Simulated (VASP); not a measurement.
# MgRh (P4mm) in VASP: further runs

The runs below take MgRh through single point, with r2SCAN.

Everything below comes from runs of VASP 6.6.1. Logs are shortened: lines on timing, memory, paths and dates and some standing lists are left out, and cuts for length are marked.

## 1. The cell of the first run

Symmetry: P4mm, No. 99, tetragonal system. The conventional cell has a = 3.099 Å, b = 3.099 Å, c = 3.099 Å, α = 90.00°, β = 90.00°, γ = 90.00°. Within 3.4 Å of Mg (site symmetry 4mm) lie 8 Rh at 2.55 to 2.84 Å and 6 Mg at 3.10 Å. Within 3.4 Å of Rh (site symmetry 4mm) lie 8 Mg at 2.55 to 2.84 Å and 6 Rh at 3.10 Å.

## 2. Single point, r2SCAN (all Mg atoms moved -0.250 Å, as atom 1 along Cartesian [0 0 1])

File POSCAR:

```
MgRh
1.0
    3.0992000000      0.0000000000      0.0000000000
    0.0000000000      3.0992000000      0.0000000000
    0.0000000000      0.0000000000      3.0992000000
Mg Rh
1 1
Direct
    0.0000000000      0.0000000000     -0.0806659783
    0.5000000000      0.5000000000      0.5000000000
```

File INCAR.step1:

```
SYSTEM = MgRh
PREC = Accurate ; ENCUT = 520
ISMEAR = 0 ; SIGMA = 0.15
LREAL = .FALSE. ; LASPH = .TRUE.
NELM = 80 ; NBANDS = 16
GGA = PE ; ALGO = Normal
EDIFF = 1E-4 ; LWAVE = .TRUE.
LCHARG = .FALSE.
```

File INCAR.step2:

```
SYSTEM = MgRh
PREC = Accurate ; ENCUT = 520
EDIFF = 1E-6 ; ISMEAR = 0
SIGMA = 0.15 ; LREAL = .FALSE.
LASPH = .TRUE. ; NELM = 80
ALGO = Normal ; ISIF = 2
LWAVE = .FALSE. ; LCHARG = .FALSE.
METAGGA = R2SCAN ; LMIXTAU = .TRUE.
NBANDS = 16 ; ISTART = 1
```

File KPOINTS:

```
Automatic mesh
0
G
  16 16 16
  0 0 0
```

Potentials or basis: VASP PAW PBE potentials, release 64 (Mg, Rh_pv).

On the command line:

```bash
cat potpaw_PBE.64/Mg/POTCAR potpaw_PBE.64/Rh_pv/POTCAR > POTCAR
cp INCAR.step1 INCAR
mpirun -np 1 vasp_std > vasp.out
cp INCAR.step2 INCAR
mpirun -np 1 vasp_std > vasp.out
```

OUTCAR:

```text
SYSTEM = MgRh
   PREC = Accurate
   ENCUT = 520
   EDIFF = 1E-6
   ISMEAR = 0
   LREAL = .FALSE.
   LASPH = .TRUE.
   NELM = 80
   ISIF = 2
   METAGGA = R2SCAN
   ISTART = 1

 ion  position               nearest neighbor table
   1  0.000  0.000  0.919-   2 2.55   2 2.55   2 2.55   2 2.55   2 2.84   2 2.84   2 2.84   2 2.84

   2  0.500  0.500  0.500-   1 2.55   1 2.55   1 2.55   1 2.55   1 2.84   1 2.84   1 2.84   1 2.84

  LATTYP: Found a simple cubic cell.
 ALAT       =     3.0992000000

  Lattice vectors:

 A1 = (   3.0992000000,   0.0000000000,   0.0000000000)
 A2 = (   0.0000000000,   3.0992000000,   0.0000000000)
 A3 = (   0.0000000000,   0.0000000000,   3.0992000000)

Analysis of symmetry for initial positions (statically):
=====================================================================
 Subroutine PRICEL returns:
 Original cell was already a primitive cell.

 Routine SETGRP: Setting up the symmetry group for a
 simple cubic supercell.

 Subroutine GETGRP returns: Found  8 space group operations
 (whereof  8 operations were pure point group operations)
 out of a pool of 48 trial point group operations.

The static configuration has the point symmetry C_4v.

Analysis of symmetry for dynamics (positions and initial velocities):
=====================================================================
 Subroutine PRICEL returns:
 Original cell was already a primitive cell.

 Routine SETGRP: Setting up the symmetry group for a
 simple cubic supercell.

 Subroutine GETGRP returns: Found  8 space group operations
 (whereof  8 operations were pure point group operations)
 out of a pool of 48 trial point group operations.

The dynamic configuration has the point symmetry C_4v.

 Subroutine INISYM returns: Found  8 space group operations
 (whereof  8 operations are pure point group operations),
 and found     1 'primitive' translations

----------------------------------------------------------------------------------------

                                     Primitive cell

  volume of cell :      29.7679

  direct lattice vectors                    reciprocal lattice vectors
     3.099200000  0.000000000  0.000000000     0.322663913  0.000000000  0.000000000
     0.000000000  3.099200000  0.000000000     0.000000000  0.322663913  0.000000000
     0.000000000  0.000000000  3.099200000     0.000000000  0.000000000  0.322663913

  length of vectors
     3.099200000  3.099200000  3.099200000     0.322663913  0.322663913  0.322663913

  position of ions in fractional coordinates (direct lattice)
     0.000000000  0.000000000  0.919334022
     0.500000000  0.500000000  0.500000000

  ion indices of the primitive-cell ions
   primitive index   ion index
                 1           1
                 2           2

----------------------------------------------------------------------------------------

 KPOINTS: Automatic mesh

Automatic generation of k-mesh.
 Grid dimensions read from file:
 generate k-points for:   16   16   16

 Generating k-lattice:

  Cartesian coordinates                     Fractional coordinates (reciprocal lattice)
     0.020166495  0.000000000  0.000000000     0.062500000  0.000000000  0.000000000
     0.000000000  0.020166495  0.000000000     0.000000000  0.062500000  0.000000000
     0.000000000  0.000000000  0.020166495     0.000000000  0.000000000  0.062500000

  Length of vectors
     0.020166495  0.020166495  0.020166495

  Shift w.r.t. Gamma in fractional coordinates (k-lattice)
     0.000000000  0.000000000  0.000000000

 Subroutine IBZKPT returns following result:
 ===========================================

 Found    405 irreducible k-points:

 Following reciprocal coordinates:
            Coordinates               Weight
  0.000000  0.000000  0.000000      1.000000
  0.062500  0.000000  0.000000      4.000000
  0.000000  0.000000  0.062500      2.000000
  0.125000  0.000000  0.000000      4.000000
  0.000000  0.000000  0.125000      2.000000
  0.187500  0.000000  0.000000      4.000000
[... 16 lines left out ...]
  0.187500  0.062500  0.000000      8.000000
  0.000000  0.187500  0.062500      8.000000
 [... further k-points ...]
   k-points           NKPTS =    405   k-points in BZ     NKDIM =    405   number of bands    NBANDS=     16
   number of dos      NEDOS =    301   number of ions     NIONS =      2
   total plane-waves  NPLWV =  13824
   dimension x,y,z NGX =    24 NGY =   24 NGZ =   24
   dimension x,y,z NGXF=    48 NGYF=   48 NGZF=   48
   ions per type =               1   1
   NGX,Y,Z   is equivalent  to a cutoff of  12.87, 12.87, 12.87 a.u.
   NGXF,Y,Z  is equivalent  to a cutoff of  25.75, 25.75, 25.75 a.u.
 SYSTEM =  MgRh
   PREC   = accura    normal or accurate (medium, high low for compatibility)
   ISTART =      1    job   : 0-new  1-cont  2-samecut
   ICHARG =      0    charge: 1-file 2-atom 10-const
   ISPIN  =      1    spin polarized calculation?
   LNONCOLLINEAR =      F non collinear calculations
   LSORBIT =      F    spin-orbit coupling
   LASPH  =      T    aspherical Exc in radial PAW
   ENCUT  =  520.0 eV  38.22 Ry    6.18 a.u.   5.76  5.76  5.76*2*pi/ulx,y,z
   NELM   =     80;   NELMIN=  2; NELMDL=  0     # of ELM steps
   EDIFF  = 0.1E-05   stopping-criterion for ELM
   LREAL  =      F    real-space projection
   EDIFFG = 0.1E-04   stopping-criterion for IOM
   NSW    =      0    number of steps for IOM
   IBRION =     -1    ionic relax: 0-MD 1-quasi-New 2-CG
   NFREE  =      0    steps in history (QN), initial steepest desc. (CG)
   ISIF   =      2    stress and relaxation
   ISYM   =      2    0-nonsym 1-usesym 2-fastsym
   POTIM  = 0.5000    time-step for ionic-motion
   TEBEG  =    0.0;   TEEND  =   0.0 temperature during run
   PSTRESS=    0.0 pullay stress
   NELECT =      17.0000    total number of electrons
   NUPDOWN=      -1.0000    fix difference up-down
   EMIN   =  10.00;   EMAX   =-10.00  energy-range for DOS
   EFERMI =   0.00;   METHOD = LEGACY
   ISMEAR =     0;   SIGMA  =   0.15  broadening in eV -4-tet -1-fermi 0-gaus
   EFERMI_NEDOS =   21; number of points for ismear=-14 and -15
   IALGO  =     38    algorithm
   IMIX   =      4    mixing-type and parameters
     AMIX     =   0.40;   BMIX     =  1.00
     AMIX_MAG =   1.60;   BMIX_MAG =  1.00
  volume/ion in A,a.u.               =      14.88       100.44
  Fermi-wavevector in a.u.,A,eV,Ry     =   1.358235  2.566692 25.100054  1.844802
  Thomas-Fermi vector in A             =   2.485085
   LORBIT       =      0    0 simple, 1 ext, 2 COOP (PROOUT), +10 PAW based schemes
   METAGGA = R2SCAN    functional components
   LHFCALC =     F    Hartree Fock is set to
   AEXX    =    0.0000 exact exchange contribution
   IVDW    =     0    specifies the selected vdW correction
   LEPSILON=     F    determine dielectric tensor
   LRPA    =     F    only Hartree local field effects (RPA)
 non-spin polarized calculation
 Gauss-broadening in eV      SIGMA  =   0.15
  energy-cutoff  :      520.00
  volume of cell :       29.77
 maximum number of plane-waves:       840
 NGX is ok and might be reduce to    24
   NGX = 11   NGY = 11   NGZ = 11

 number of electron      17.0000011 magnetization

 Free energy of the ion-electron system (eV)
  ---------------------------------------------------
  ext. energy  EPLUGINS =         0.00000000
  ---------------------------------------------------
  free energy    TOTEN  =       -29.08026108 eV

  energy without entropy =      -29.06817204  energy(sigma->0) =      -29.07421656

 E-fermi :   6.6000     XC(G=0): -12.5367

 val. band max:        6.5928923198   @ k =   0.0000   0.4375   0.3750
 cond. band min:       6.6004323976   @ k =   0.3125   0.0625   0.4375
 fundamental gap:      0.0075400778
 Fermi energy:         6.5999852214

 k-point     1 :       0.0000    0.0000    0.0000
  band No.  band energies     occupation
      1     -39.9839      2.00000
      2     -39.9839      2.00000
      3     -39.9642      2.00000
      4      -0.6878      2.00000
      5       3.5329      2.00000
      6       3.6028      2.00000
[... 8 lines left out ...]
     15      24.2692      0.00000
     16      26.4636      0.00000

 k-point     2 :       0.0625    0.0000    0.0000
  band No.  band energies     occupation
      1     -39.9879      2.00000
      2     -39.9836      2.00000
      3     -39.9639      2.00000
      4      -0.6145      2.00000
      5       3.5625      2.00000
      6       3.6257      2.00000
[... 8 lines left out ...]
     15      24.4979      0.00000
     16      26.4643      0.00000

 k-point     3 :       0.0000    0.0000    0.0625
  band No.  band energies     occupation
      1     -39.9836      2.00000
      2     -39.9836      2.00000
      3     -39.9682      2.00000
      4      -0.6154      2.00000
      5       3.5513      2.00000
      6       3.6364      2.00000
[... 8 lines left out ...]
     15      24.4837      0.00000
     16      26.4643      0.00000

 k-point     4 :       0.1250    0.0000    0.0000
  band No.  band energies     occupation
      1     -39.9992      2.00000
      2     -39.9828      2.00000
      3     -39.9630      2.00000
      4      -0.3979      2.00000
      5       3.6356      2.00000
      6       3.7018      2.00000
[... 8 lines left out ...]
     15      25.1856      0.00000
     16      26.4652      0.00000
[... 324 lines left out ...]
 k-point    22 :       0.0625    0.0000    0.1250
  band No.  band energies     occupation
      1     -39.9867      2.00000
      2     -39.9825      2.00000
      3     -39.9790      2.00000
      4      -0.3293      2.00000
      5       3.6333      2.00000
      6       3.7559      2.00000
[... 8 lines left out ...]
     15      25.2518      0.00000
     16      26.4548      0.00000

 k-point    23 :       0.1875    0.0625    0.0000
  band No.  band energies     occupation
      1     -40.0158      2.00000
      2     -39.9854      2.00000
      3     -39.9614      2.00000
      4       0.0227      2.00000
      5       3.7606      2.00000
      6       3.8539      2.00000
[... 8 lines left out ...]
     15      25.6565      0.00000
     16      26.0470      0.00000

 k-point    24 :       0.0000    0.1875    0.0625
  band No.  band energies     occupation
      1     -40.0157      2.00000
      2     -39.9812      2.00000
      3     -39.9655      2.00000
      4       0.0217      2.00000
      5       3.7463      2.00000
      6       3.8676      2.00000
[... 8 lines left out ...]
     15      25.4990      0.00000
     16      26.4066      0.00000

 [... further k-points ...]

------------------------ aborting loop because EDIFF is reached ----------------------------------------

  FORCE on cell =-STRESS in cart. coord.  units (eV):
  Direction    XX          YY          ZZ          XY          YZ          ZX
  --------------------------------------------------------------------------------------
  -------------------------------------------------------------------------------------
  Total        0.4513600      0.4513600     -0.1175627      0.0000000      0.0000000     -0.0000000
  in kB       24.2932039     24.2932039     -6.3274866      0.0000000      0.0000000     -0.0000000
  external PRESSURE =      14.0863070 kB  Pullay stress =       0.0000000 kB

 VOLUME and BASIS-vectors are now :
 -----------------------------------------------------------------------------
  energy-cutoff  :      520.00
  volume of cell :       29.77
      direct lattice vectors                 reciprocal lattice vectors
     3.099200000  0.000000000  0.000000000     0.322663913  0.000000000  0.000000000
     0.000000000  3.099200000  0.000000000     0.000000000  0.322663913  0.000000000
     0.000000000  0.000000000  3.099200000     0.000000000  0.000000000  0.322663913

 POSITION                                       TOTAL-FORCE (eV/Angst)
 -----------------------------------------------------------------------------------
      0.00000      0.00000      2.84920         0.000000     -0.000000      1.388236
      1.54960      1.54960      1.54960        -0.000000      0.000000     -1.388236
 -----------------------------------------------------------------------------------
    total drift:                                0.000000     -0.000000      0.000088

  FREE ENERGIE OF THE ION-ELECTRON SYSTEM (eV)
  ---------------------------------------------------
  free  energy   TOTEN  =       -29.0802610761 eV

  energy  without entropy=      -29.0681720420  energy(sigma->0) =      -29.07421656
```

Run time: 6.2 min. Hardware: 1 thread of Intel Xeon 8259CL, shared host; peak memory 0.32 GiB.

What came out:

- Free energy: -29.0803 eV
- Pressure: 1.4 GPa
- Largest force: 1.388 eV/Å
- Band gap on the k mesh: zero (an odd number of electrons rules out a gap without spin polarisation)

Forces in eV/Å, atoms in the order of the input:
```
Mg   0.000  0.000  1.388
Rh   0.000  0.000 -1.388
```

Stress tensor (GPa, compression positive):
```
 2.43  0.00  0.00
 0.00  2.43  0.00
 0.00  0.00 -0.63
```

Caveat: the cell differs from its parent crystal (all Mg atoms moved -0.250 Å, as atom 1 along Cartesian [0 0 1]); the PAW data sets were made with another functional, which shifts forces and pressure a little.

## 3. Single point, r2SCAN (all Mg atoms moved +0.125 Å, as atom 1 along Cartesian [0 0 1])

POSCAR: that of step 2 with these lines changed.

```diff
@@ -8,3 +8,3 @@
 Direct
-    0.0000000000      0.0000000000     -0.0806659783
+    0.0000000000      0.0000000000      0.0403329892
     0.5000000000      0.5000000000      0.5000000000
```

File INCAR.step1:

```
PREC     = Accurate       # precision mode
ENCUT    = 520            # plane-wave cutoff, eV
ISMEAR   = 0              # smearing method
SIGMA    = 0.15           # smearing width, eV
LREAL    = False          # projectors in reciprocal space
LASPH    = True           # aspherical terms in the spheres
NELM     = 60             # most SCF steps
NBANDS   = 16             # bands
GGA      = PE             # functional
ALGO     = Normal         # electronic algorithm
EDIFF    = 1E-4           # SCF threshold, eV
LWAVE    = True           # write WAVECAR
LCHARG   = False          # write CHGCAR
```

File INCAR.step2:

```
PREC     = Accurate       # precision mode
ENCUT    = 520            # plane-wave cutoff, eV
EDIFF    = 1E-6           # SCF threshold, eV
ISMEAR   = 0              # smearing method
SIGMA    = 0.15           # smearing width, eV
LREAL    = False          # projectors in reciprocal space
LASPH    = True           # aspherical terms in the spheres
NELM     = 60             # most SCF steps
ALGO     = Normal         # electronic algorithm
ISIF     = 2              # what is computed and relaxed
LWAVE    = False          # write WAVECAR
LCHARG   = False          # write CHGCAR
METAGGA  = R2SCAN         # meta-GGA
LMIXTAU  = True         
NBANDS   = 16             # bands
ISTART   = 1
```

File KPOINTS:

```
Automatic mesh
0
Gamma
  16 16 16
```

Potentials or basis: VASP PAW PBE potentials, release 64 (Mg, Rh_pv).

On the command line:

```bash
cat potpaw_PBE.64/Mg/POTCAR potpaw_PBE.64/Rh_pv/POTCAR > POTCAR
cp INCAR.step1 INCAR
mpirun -np 1 vasp_std > vasp.out
cp INCAR.step2 INCAR
mpirun -np 1 vasp_std > vasp.out
```

Run time: 6.9 min. Hardware: 1 thread of Intel Xeon 8259CL, shared host; peak memory 0.32 GiB.

Results (log left out):

- Free energy: -29.2113 eV
- Pressure: -0.5 GPa
- Largest force: 0.703 eV/Å
- Band gap on the k mesh: zero (an odd number of electrons rules out a gap without spin polarisation)

Forces in eV/Å, atoms in the order of the input:
```
Mg   0.000  0.000 -0.703
Rh   0.000  0.000  0.703
```

Stress tensor (GPa, compression positive):
```
-0.28  0.00  0.00
 0.00 -0.28  0.00
 0.00  0.00 -1.04
```

Levels at points of the mesh, in eV from the Fermi level:
```tsv
k point	band 5	band 6	band 7	band 8	band 9	band 10	band 11	band 12	band 13	band 14
(0.00, 0.00, 0.00)	-3.02	-3.00	-0.30	-0.29	-0.29	8.85	8.89	8.89	12.01	12.07
(0.50, 0.00, 0.00)	-2.62	-2.47	-1.39	-1.37	-0.15	1.85	9.72	12.44	12.48	15.48
(0.00, 0.00, 0.50)	-2.62	-2.48	-1.37	-1.37	-0.16	1.86	9.71	12.41	12.41	16.10
(0.50, 0.50, 0.00)	-2.59	-1.21	-1.21	0.73	0.73	0.78	4.85	7.82	15.69	15.84
(0.00, 0.50, 0.50)	-2.63	-1.23	-1.21	0.72	0.73	0.79	4.87	7.84	15.57	16.01
(0.50, 0.50, 0.50)	-3.33	-3.33	0.84	0.84	4.80	4.80	4.83	8.21	9.60	9.60
```

Caveat: the cell differs from its parent crystal (all Mg atoms moved +0.125 Å, as atom 1 along Cartesian [0 0 1]); the PAW data sets were made with another functional, which shifts forces and pressure a little.
